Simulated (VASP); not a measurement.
# LiZn3 (P-6m2) in VASP: single point with PBEsol

Aim: the single point of LiZn3 with PBEsol.

Program: VASP 6.6.1. These are calculated values, not measurements. Logs are shortened: lines on timing, memory, paths and dates and some standing lists are left out, and cuts for length are marked.

**1. The cell of the first run**

Symmetry: P-6m2, No. 187, hexagonal system. The conventional cell has a = 2.885 Å, b = 2.885 Å, c = 9.316 Å, α = 90.00°, β = 90.00°, γ = 120.00°. Li (site symmetry -6m2) has 6 Zn at 2.68 Å and 6 Li at 2.88 Å within 3.5 Å. Zn (site symmetry -6m2) has 12 Zn at 2.88 to 3.05 Å within 3.8 Å. Zn (site symmetry 3m) has 3 Li at 2.68 Å and 9 Zn at 2.88 to 3.05 Å within 3.5 Å.

**2. Single point, PBEsol (Cd replaced by Zn, lengths x 0.929, strained)**

Contents of INCAR:

```
PREC = Accurate
ENCUT = 520
EDIFF = 1E-6
ISMEAR = 0
SIGMA = 0.1
LREAL = False
LASPH = True
NELM = 100
ALGO = Fast
ISIF = 2
LWAVE = False
LCHARG = False
GGA = PS
NBANDS = 28
```

Contents of KPOINTS:

```
regular mesh
0
Gamma
  18 18 6
```

Contents of POSCAR:

```
LiZn3
1.0
    2.8848051695      0.0000000000      0.0000000000
   -1.4424025848      2.4983145619      0.0000000000
    0.0000000000      0.0000000000      9.3164608032
Li Zn
1 3
Direct
    0.0000000000      0.0000000000      0.0000000000
    0.0000000000      0.0000000000      0.5000000000
    0.6666666700      0.3333333300      0.2257761958
    0.6666666700      0.3333333300      0.7742238042
```

Potentials or basis: VASP PAW PBE potentials, release 64 (Li_sv, Zn).

Launch:

```console
> cat potpaw_PBE.64/Li_sv/POTCAR potpaw_PBE.64/Zn/POTCAR > POTCAR
> mpirun -np 1 vasp_std > vasp.out
```

OUTCAR:

```text
PREC = Accurate
   ENCUT = 520
   EDIFF = 1E-6
   ISMEAR = 0
   LREAL = False
   LASPH = True
   NELM = 100
   ISIF = 2
   GGA = PS

 ion  position               nearest neighbor table
   1  0.000  0.000  0.000-   3 2.68   4 2.68   3 2.68   4 2.68   3 2.68   4 2.68
   2  0.000  0.000  0.500-
   3  0.667  0.333  0.226-   1 2.68   1 2.68   1 2.68
   4  0.667  0.333  0.774-   1 2.68   1 2.68   1 2.68

  LATTYP: Found a hexagonal cell.
 ALAT       =     2.8848051695
 C/A-ratio  =     3.2294939366

  Lattice vectors:

 A1 = (   2.8848051695,   0.0000000000,   0.0000000000)
 A2 = (  -1.4424025848,   2.4983145619,   0.0000000000)
 A3 = (   0.0000000000,   0.0000000000,   9.3164608032)

Analysis of symmetry for initial positions (statically):
=====================================================================
 Subroutine PRICEL returns:
 Original cell was already a primitive cell.

 Routine SETGRP: Setting up the symmetry group for a
 hexagonal supercell.

 Subroutine GETGRP returns: Found 12 space group operations
 (whereof 12 operations were pure point group operations)
 out of a pool of 24 trial point group operations.

The static configuration has the point symmetry D_3h.

Analysis of symmetry for dynamics (positions and initial velocities):
=====================================================================
 Subroutine PRICEL returns:
 Original cell was already a primitive cell.

 Routine SETGRP: Setting up the symmetry group for a
 hexagonal supercell.

 Subroutine GETGRP returns: Found 12 space group operations
 (whereof 12 operations were pure point group operations)
 out of a pool of 24 trial point group operations.

The dynamic configuration has the point symmetry D_3h.

 Subroutine INISYM returns: Found 12 space group operations
 (whereof 12 operations are pure point group operations),
 and found     1 'primitive' translations

----------------------------------------------------------------------------------------

                                     Primitive cell

  volume of cell :      67.1451

  direct lattice vectors                    reciprocal lattice vectors
     2.884805169  0.000000000  0.000000000     0.346643860  0.200134926  0.000000000
    -1.442402585  2.498314562  0.000000000     0.000000000  0.400269852  0.000000000
     0.000000000  0.000000000  9.316460803     0.000000000  0.000000000  0.107336898

  length of vectors
     2.884805169  2.884805170  9.316460803     0.400269852  0.400269852  0.107336898

  position of ions in fractional coordinates (direct lattice)
     0.000000000  0.000000000  0.000000000
     0.000000000  0.000000000  0.500000000
     0.666666670  0.333333330  0.225776196
     0.666666670  0.333333330  0.774223804

  ion indices of the primitive-cell ions
   primitive index   ion index
                 1           1
                 2           2
                 3           3
                 4           4

----------------------------------------------------------------------------------------

 KPOINTS: regular mesh

Automatic generation of k-mesh.
 Grid dimensions read from file:
 generate k-points for:   18   18    6

 Generating k-lattice:

  Cartesian coordinates                     Fractional coordinates (reciprocal lattice)
     0.019257992  0.011118607  0.000000000     0.055555556 -0.000000000  0.000000000
     0.000000000  0.022237214  0.000000000     0.000000000  0.055555556  0.000000000
     0.000000000  0.000000000  0.017889483     0.000000000  0.000000000  0.166666667

  Length of vectors
     0.022237214  0.022237214  0.017889483

  Shift w.r.t. Gamma in fractional coordinates (k-lattice)
     0.000000000  0.000000000  0.000000000

 Subroutine IBZKPT returns following result:
 ===========================================

 Found    148 irreducible k-points:

 Following reciprocal coordinates:
            Coordinates               Weight
  0.000000  0.000000  0.000000      1.000000
  0.055556  0.000000  0.000000      6.000000
  0.111111  0.000000  0.000000      6.000000
  0.166667  0.000000  0.000000      6.000000
  0.222222  0.000000  0.000000      6.000000
  0.277778  0.000000  0.000000      6.000000
[... 16 lines left out ...]
  0.333333  0.111111  0.000000     12.000000
  0.388889  0.111111  0.000000     12.000000
 [... further k-points ...]
   k-points           NKPTS =    148   k-points in BZ     NKDIM =    148   number of bands    NBANDS=     28
   number of dos      NEDOS =    301   number of ions     NIONS =      4
   total plane-waves  NPLWV =  40320
   dimension x,y,z NGX =    24 NGY =   24 NGZ =   70
   dimension x,y,z NGXF=    48 NGYF=   48 NGZF=  140
   ions per type =               1   3
   NGX,Y,Z   is equivalent  to a cutoff of  13.83, 13.83, 12.49 a.u.
   NGXF,Y,Z  is equivalent  to a cutoff of  27.66, 27.66, 24.98 a.u.
 SYSTEM =  unknown system
   PREC   = accura    normal or accurate (medium, high low for compatibility)
   ISTART =      0    job   : 0-new  1-cont  2-samecut
   ICHARG =      2    charge: 1-file 2-atom 10-const
   ISPIN  =      1    spin polarized calculation?
   LNONCOLLINEAR =      F non collinear calculations
   LSORBIT =      F    spin-orbit coupling
   LASPH  =      T    aspherical Exc in radial PAW
   ENCUT  =  520.0 eV  38.22 Ry    6.18 a.u.   5.36  5.36 17.32*2*pi/ulx,y,z
   NELM   =    100;   NELMIN=  2; NELMDL= -5     # of ELM steps
   EDIFF  = 0.1E-05   stopping-criterion for ELM
   LREAL  =      F    real-space projection
[... 7 lines left out ...]
   TEBEG  =    0.0;   TEEND  =   0.0 temperature during run
   PSTRESS=    0.0 pullay stress
   NELECT =      39.0000    total number of electrons
   NUPDOWN=      -1.0000    fix difference up-down
   EMIN   =  10.00;   EMAX   =-10.00  energy-range for DOS
   EFERMI =   0.00;   METHOD = LEGACY
   ISMEAR =     0;   SIGMA  =   0.10  broadening in eV -4-tet -1-fermi 0-gaus
   EFERMI_NEDOS =   21; number of points for ismear=-14 and -15
   IALGO  =     68    algorithm
   IMIX   =      4    mixing-type and parameters
     AMIX     =   0.40;   BMIX     =  1.00
     AMIX_MAG =   1.60;   BMIX_MAG =  1.00
  volume/ion in A,a.u.               =      16.79       113.28
  Fermi-wavevector in a.u.,A,eV,Ry     =   1.365919  2.581212 25.384850  1.865734
  Thomas-Fermi vector in A             =   2.492105
   LORBIT       =      0    0 simple, 1 ext, 2 COOP (PROOUT), +10 PAW based schemes
   GGA     = PS    functional components
   LHFCALC =     F    Hartree Fock is set to
   AEXX    =    0.0000 exact exchange contribution
   IVDW    =     0    specifies the selected vdW correction
   LEPSILON=     F    determine dielectric tensor
   LRPA    =     F    only Hartree local field effects (RPA)
 non-spin polarized calculation
 RMM-DIIS sequential band-by-band and
 Gauss-broadening in eV      SIGMA  =   0.10
  energy-cutoff  :      520.00
  volume of cell :       67.15
 maximum number of plane-waves:      1847
 NGX is ok and might be reduce to    24
   NGX = 11   NGY = 11   NGZ = 35

 number of electron      39.0000013 magnetization

 Free energy of the ion-electron system (eV)
  ---------------------------------------------------
  ext. energy  EPLUGINS =         0.00000000
  ---------------------------------------------------
  free energy    TOTEN  =        -6.55216475 eV

  energy without entropy =       -6.54564333  energy(sigma->0) =       -6.54890404

 E-fermi :   1.8970     XC(G=0): -10.3129

 val. band max:        1.8892440927   @ k =   0.4444   0.0556   0.0000
 cond. band min:       1.9273057248   @ k =   0.3889   0.0000   0.5000
 fundamental gap:      0.0380616321
 Fermi energy:         1.8969937170

 k-point     1 :       0.0000    0.0000    0.0000
  band No.  band energies     occupation
      1     -43.5300      2.00000
      2      -6.8270      2.00000
      3      -6.0680      2.00000
      4      -5.9085      2.00000
      5      -5.4762      2.00000
      6      -5.3605      2.00000
[... 20 lines left out ...]
     27      17.1616      0.00000
     28      17.2991      0.00000

 k-point     2 :       0.0556    0.0000    0.0000
  band No.  band energies     occupation
      1     -43.5293      2.00000
      2      -6.7508      2.00000
      3      -6.0157      2.00000
      4      -5.8798      2.00000
      5      -5.4717      2.00000
      6      -5.3681      2.00000
[... 20 lines left out ...]
     27      16.3393      0.00000
     28      16.7612      0.00000

 k-point     3 :       0.1111    0.0000    0.0000
  band No.  band energies     occupation
      1     -43.5270      2.00000
      2      -6.5268      2.00000
      3      -5.8767      2.00000
      4      -5.8038      2.00000
      5      -5.4617      2.00000
      6      -5.3877      2.00000
[... 20 lines left out ...]
     27      14.5188      0.00000
     28      15.9956      0.00000

 k-point     4 :       0.1667    0.0000    0.0000
  band No.  band energies     occupation
      1     -43.5235      2.00000
      2      -6.1788      2.00000
      3      -5.7160      2.00000
      4      -5.7124      2.00000
      5      -5.4532      2.00000
      6      -5.4076      2.00000
[... 20 lines left out ...]
     27      13.1135      0.00000
     28      14.9447      0.00000

 k-point     5 :       0.2222    0.0000    0.0000
  band No.  band energies     occupation
      1     -43.5192      2.00000
      2      -5.8312      2.00000
      3      -5.6587      2.00000
      4      -5.6404      2.00000
      5      -5.4444      2.00000
      6      -5.4311      2.00000
[... 20 lines left out ...]
     27      12.2501      0.00000
     28      14.0757      0.00000

 k-point     6 :       0.2778    0.0000    0.0000
  band No.  band energies     occupation
      1     -43.5146      2.00000
      2      -5.7248      2.00000
      3      -5.6611      2.00000
      4      -5.6586      2.00000
      5      -5.4925      2.00000
      6      -5.4757      2.00000
[... 463 lines left out ...]
      5      -5.4858      2.00000
      6      -5.4684      2.00000
[... 20 lines left out ...]
     27      10.8910      0.00000
     28      11.2425      0.00000

 k-point    22 :       0.2778    0.1111    0.0000
  band No.  band energies     occupation
      1     -43.5092      2.00000
      2      -5.6678      2.00000
      3      -5.6343      2.00000
      4      -5.6288      2.00000
      5      -5.5404      2.00000
      6      -5.4975      2.00000
[... 20 lines left out ...]
     27      10.4017      0.00000
     28      11.3271      0.00000

 k-point    23 :       0.3333    0.1111    0.0000
  band No.  band energies     occupation
      1     -43.5059      2.00000
      2      -5.7042      2.00000
      3      -5.6806      2.00000
      4      -5.6693      2.00000
      5      -5.5844      2.00000
      6      -5.5260      2.00000
[... 20 lines left out ...]
     27       9.7048      0.00000
     28      10.1282      0.00000

 k-point    24 :       0.3889    0.1111    0.0000
  band No.  band energies     occupation
      1     -43.5038      2.00000
      2      -5.7292      2.00000
      3      -5.7109      2.00000
      4      -5.6968      2.00000
      5      -5.6122      2.00000
      6      -5.5452      2.00000
[... 20 lines left out ...]
     27       8.9570      0.00000
     28       9.4377      0.00000

 [... further k-points ...]
[... 5 lines left out ...]
  --------------------------------------------------------------------------------------
  -------------------------------------------------------------------------------------
  Total       -3.3107026     -3.3107026     -2.9362897      0.0000000      0.0000000      0.0000000
  in kB      -78.9980152    -78.9980152    -70.0639989      0.0000000      0.0000000      0.0000000
  external PRESSURE =     -76.0200098 kB  Pullay stress =       0.0000000 kB

 VOLUME and BASIS-vectors are now :
 -----------------------------------------------------------------------------
  energy-cutoff  :      520.00
  volume of cell :       67.15
      direct lattice vectors                 reciprocal lattice vectors
     2.884805169  0.000000000  0.000000000     0.346643860  0.200134926  0.000000000
    -1.442402585  2.498314562  0.000000000     0.000000000  0.400269852  0.000000000
     0.000000000  0.000000000  9.316460803     0.000000000  0.000000000  0.107336898

 POSITION                                       TOTAL-FORCE (eV/Angst)
 -----------------------------------------------------------------------------------
      0.00000      0.00000      0.00000         0.000000     -0.000000      0.000000
      0.00000      0.00000      4.65823         0.000000     -0.000000      0.000000
      1.44240      0.83277      2.10344        -0.000000      0.000000      0.575791
      1.44240      0.83277      7.21303        -0.000000     -0.000000     -0.575791
 -----------------------------------------------------------------------------------
    total drift:                               -0.000004      0.000003      0.000000

  FREE ENERGIE OF THE ION-ELECTRON SYSTEM (eV)
  ---------------------------------------------------
  free  energy   TOTEN  =        -6.5521647542 eV

  energy  without entropy=       -6.5456433259  energy(sigma->0) =       -6.54890404
```

Wall time 3.4 min (1 thread of Intel Xeon Platinum 8488C (Sapphire Rapids), shared host); peak memory 0.35 GiB.

What came out:

```
Free energy            : -6.5522 eV
Largest force          : 0.576 eV/Å
Band gap on the k mesh : zero (an odd number of electrons rules out a gap without spin polarisation)
```

Forces in eV/Å, atoms in the order of the input:
```
Li   0.000  0.000  0.000
Zn   0.000  0.000  0.000
Zn   0.000  0.000  0.576
Zn   0.000  0.000 -0.576
```

Caveat: the cell differs from its parent crystal (Cd replaced by Zn, lengths x 0.929, strained); the cutoff is under 1.25 times the usual one of these potentials, so pressure, stress and relaxed cells hold a basis-set (Pulay) error; the PAW data sets were made with another functional, which shifts forces and pressure a little.

The gap in the log of VASP goes by the Fermi energy; the results here count the filled bands.